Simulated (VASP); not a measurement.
# HgPd (P4/mmm) in VASP: further runs

Runs on HgPd. Level: PBEsol. Tasks: electric field gradients.

All numbers are computed with VASP 6.6.1; they aren't measurements. Logs are shortened: lines on timing, memory, paths and dates and some standing lists are left out, and cuts for length are marked.

### Step 1. The cell of the first run

The structure is tetragonal, space group P4/mmm (No. 123). Conventional cell: a = 3.091 Å, b = 3.091 Å, c = 3.692 Å, α = 90.00°, β = 90.00°, γ = 90.00°. Hg (site symmetry 4/mmm) has 8 Pd at 2.86 Å and 6 Hg at 3.09 to 3.69 Å within 3.8 Å. Within 3.8 Å of Pd (site symmetry 4/mmm) lie 8 Hg at 2.86 Å and 6 Pd at 3.09 to 3.69 Å.

### Step 2. Electric field gradients, PBEsol (equal xx and yy strain of +2 %)

INCAR

```
PREC = Accurate
ENCUT = 400
EDIFF = 1E-8
ISMEAR = -1
SIGMA = 0.05
LREAL = False
LASPH = True
NELM = 120
ALGO = Normal
ISIF = 2
LWAVE = False
LCHARG = False
GGA = PS
LEFG = True
NBANDS = 18
GGA_COMPAT = False
```

KPOINTS

```
Automatic mesh
0
Gamma
  11 11 9
```

POSCAR

```
HgPd
1.0
    3.0905516086      0.0000000000      0.0000000000
    0.0000000000      3.0905516086      0.0000000000
    0.0000000000      0.0000000000      3.6920000000
Hg Pd
1 1
Direct
    0.0000000000      0.0000000000      0.0000000000
    0.5000000000      0.5000000000      0.5000000000
```

Potentials or basis: VASP PAW PBE potentials, release 64 (Hg, Pd).

The run is started by

```sh
$ cat potpaw_PBE.64/Hg/POTCAR potpaw_PBE.64/Pd/POTCAR > POTCAR
$ mpirun -np 1 vasp_std > vasp.out
```

OUTCAR:

```text
PREC = Accurate
   ENCUT = 400
   EDIFF = 1E-8
   ISMEAR = -1
   LREAL = False
   LASPH = True
   NELM = 120
   ISIF = 2
   GGA = PS

 ion  position               nearest neighbor table
   1  0.000  0.000  0.000-   2 2.86   2 2.86   2 2.86   2 2.86   2 2.86   2 2.86   2 2.86   2 2.86

   2  0.500  0.500  0.500-   1 2.86   1 2.86   1 2.86   1 2.86   1 2.86   1 2.86   1 2.86   1 2.86

  LATTYP: Found a simple tetragonal cell.
 ALAT       =     3.0905516086
 C/A-ratio  =     1.1946087520

  Lattice vectors:

 A1 = (   3.0905516086,   0.0000000000,   0.0000000000)
 A2 = (   0.0000000000,   3.0905516086,   0.0000000000)
 A3 = (   0.0000000000,   0.0000000000,   3.6920000000)

Analysis of symmetry for initial positions (statically):
=====================================================================
 Subroutine PRICEL returns:
 Original cell was already a primitive cell.

 Routine SETGRP: Setting up the symmetry group for a
 simple tetragonal supercell.

 Subroutine GETGRP returns: Found 16 space group operations
 (whereof 16 operations were pure point group operations)
 out of a pool of 16 trial point group operations.

The static configuration has the point symmetry D_4h.

Analysis of symmetry for dynamics (positions and initial velocities):
=====================================================================
 Subroutine PRICEL returns:
 Original cell was already a primitive cell.

 Routine SETGRP: Setting up the symmetry group for a
 simple tetragonal supercell.

 Subroutine GETGRP returns: Found 16 space group operations
 (whereof 16 operations were pure point group operations)
 out of a pool of 16 trial point group operations.

The dynamic configuration has the point symmetry D_4h.

 Subroutine INISYM returns: Found 16 space group operations
 (whereof 16 operations are pure point group operations),
 and found     1 'primitive' translations

----------------------------------------------------------------------------------------

                                     Primitive cell

  volume of cell :      35.2642

  direct lattice vectors                    reciprocal lattice vectors
[... 121 lines left out ...]
 maximum number of plane-waves:       654
   NGX = 11   NGY = 11   NGZ = 13

 number of electron      21.9999993 magnetization

 Free energy of the ion-electron system (eV)
  ---------------------------------------------------
  ext. energy  EPLUGINS =         0.00000000
  ---------------------------------------------------
  free energy    TOTEN  =        -6.96895680 eV

  energy without entropy =       -6.96378428  energy(sigma->0) =       -6.96637054

 E-fermi :   6.3195     XC(G=0): -12.4997

 val. band max:        6.2168955069   @ k =   0.4545   0.0000   0.3333
 cond. band min:       6.3220547516   @ k =   0.4545   0.0909   0.4444
 fundamental gap:      0.1051592447
 Fermi energy:         6.3195322058

 k-point     1 :       0.0000    0.0000    0.0000
  band No.  band energies     occupation
      1      -3.1368      2.00000
      2      -2.0028      2.00000
      3      -1.7434      2.00000
      4      -0.5629      2.00000
      5      -0.5629      2.00000
      6      -0.1537      2.00000
[... 481 lines left out ...]
      5      -0.5049      2.00000
      6      -0.2932      2.00000
[... 10 lines left out ...]
     17      21.0864      0.00000
     18      22.7489      0.00000

 [... further k-points ...]

------------------------ aborting loop because EDIFF is reached ----------------------------------------

  FORCE on cell =-STRESS in cart. coord.  units (eV):
  Direction    XX          YY          ZZ          XY          YZ          ZX
  --------------------------------------------------------------------------------------
  -------------------------------------------------------------------------------------
  Total       -1.0800406     -1.0800406     -0.7888280      0.0000000     -0.0000000      0.0000000
  in kB      -49.0701031    -49.0701031    -35.8392740      0.0000000     -0.0000000      0.0000000
  external PRESSURE =     -44.6598267 kB  Pullay stress =       0.0000000 kB

 VOLUME and BASIS-vectors are now :
 -----------------------------------------------------------------------------
  energy-cutoff  :      400.00
  volume of cell :       35.26
      direct lattice vectors                 reciprocal lattice vectors
     3.090551609  0.000000000  0.000000000     0.323566834  0.000000000  0.000000000
     0.000000000  3.090551609  0.000000000     0.000000000  0.323566834  0.000000000
     0.000000000  0.000000000  3.692000000     0.000000000  0.000000000  0.270855905

 POSITION                                       TOTAL-FORCE (eV/Angst)
 -----------------------------------------------------------------------------------
      0.00000      0.00000      0.00000         0.000000      0.000000      0.000000
      1.54528      1.54528      1.84600         0.000000      0.000000      0.000000
 -----------------------------------------------------------------------------------
    total drift:                               -0.000000      0.000000      0.000000

  FREE ENERGIE OF THE ION-ELECTRON SYSTEM (eV)
  ---------------------------------------------------
  free  energy   TOTEN  =        -6.9689568015 eV

  energy  without entropy=       -6.9637842754  energy(sigma->0) =       -6.96637054

 Electric field gradients (V/A^2)
---------------------------------------------------------------------
 ion       V_xx      V_yy      V_zz      V_xy      V_xz      V_yz
---------------------------------------------------------------------
   1      38.275    38.275   -76.550    -0.000    -0.000    -0.000
   2      -5.713    -5.713    11.426    -0.000     0.000     0.000
---------------------------------------------------------------------

 Electric field gradients after diagonalization (V/A^2)
 (convention: |V_zz| > |V_xx| > |V_yy|)
----------------------------------------------------------------------
 ion       V_xx      V_yy      V_zz     asymmetry (V_yy - V_xx)/ V_zz
----------------------------------------------------------------------
   1      38.275    38.275   -76.550       0.000
   2      -5.713    -5.713    11.426       0.000
----------------------------------------------------------------------

           NMR quadrupolar parameters

 Cq : quadrupolar parameter    Cq=e*Q*V_zz/h
 eta: asymmetry parameters     (V_yy - V_xx)/ V_zz
 Q  : nuclear electric quadrupole moment in mb (millibarn)
----------------------------------------------------------------------
 ion       Cq(MHz)       eta       Q (mb)
----------------------------------------------------------------------
   1      -0.185       0.000       1.000
   2       0.028       0.000       1.000
----------------------------------------------------------------------
```

OSZICAR:

```text
N       E                     dE             d eps       ncg     rms          rms(c)
DAV:   1     0.123534207520E+03    0.12353E+03   -0.10220E+04  3980   0.983E+02
DAV:   2    -0.494221316836E+01   -0.12848E+03   -0.12201E+03  3944   0.263E+02
DAV:   3    -0.732889246674E+01   -0.23867E+01   -0.23793E+01  4390   0.406E+01
DAV:   4    -0.733899466499E+01   -0.10102E-01   -0.10101E-01  4158   0.236E+00
DAV:   5    -0.733913216786E+01   -0.13750E-03   -0.13750E-03  4258   0.313E-01    0.866E+00
DAV:   6    -0.701269771985E+01    0.32643E+00   -0.56877E-01  4072   0.120E+01    0.675E+00
DAV:   7    -0.697988849765E+01    0.32809E-01   -0.18588E-01  3960   0.380E+00    0.282E+00
DAV:   8    -0.697097176172E+01    0.89167E-02   -0.38392E-02  3958   0.214E+00    0.130E+00
DAV:   9    -0.696896788677E+01    0.20039E-02   -0.85960E-03  3998   0.125E+00    0.143E-01
DAV:  10    -0.696895531755E+01    0.12569E-04   -0.22655E-04  4102   0.120E-01    0.545E-02
DAV:  11    -0.696895724083E+01   -0.19233E-05   -0.36205E-05  4020   0.570E-02    0.566E-03
DAV:  12    -0.696895670151E+01    0.53932E-06   -0.20373E-06  4060   0.193E-02    0.447E-03
DAV:  13    -0.696895679462E+01   -0.93108E-07   -0.12751E-07  4198   0.417E-03    0.108E-03
DAV:  14    -0.696895680154E+01   -0.69197E-08   -0.10110E-08  2214   0.124E-03
   1 F= -.69689568E+01 E0= -.69663705E+01  d E =-.517253E-02
```

Run time: 30 s. Hardware: 1 thread of Intel Xeon 8481C, shared host; peak memory 0.16 GiB.

Results:

```
Free energy                             : -6.9690 eV
Pressure                                : -4.5 GPa
Band gap on the k mesh                  : zero (bands 11 and 12 overlap by 3.07 eV)
Largest electric field gradient by atom : Hg -76.5; Pd +11.4 V/Å²
```

Levels at points of the mesh, in eV from the Fermi level:
```
           k point  band 8  band 9  band 10  band 11  band 12  band 13  band 14  band 15
(0.00, 0.00, 0.00)   -2.65   -1.52    -1.52    -1.40     2.94     7.74     7.74     8.37
```

Electric field gradients, principal values (V/Å²):
```
atom   least  middle  greatest (by size)
1 Hg  38.275  38.275             -76.550
2 Pd  -5.713  -5.713              11.426
```

Caveat: the cell differs from its parent crystal (equal xx and yy strain of +2 %); the cell stands under tension; without QUAD_EFG the Cq values of the log hold for a quadrupole moment of 1 mb, not for the nuclei; the PAW data sets were made with another functional, which shifts forces and pressure a little; spin-orbit coupling is left out, which moves the levels of the heavy elements.

[end of part 1 of 4]

The gap in the log of VASP goes by the Fermi energy; the results here count the filled bands.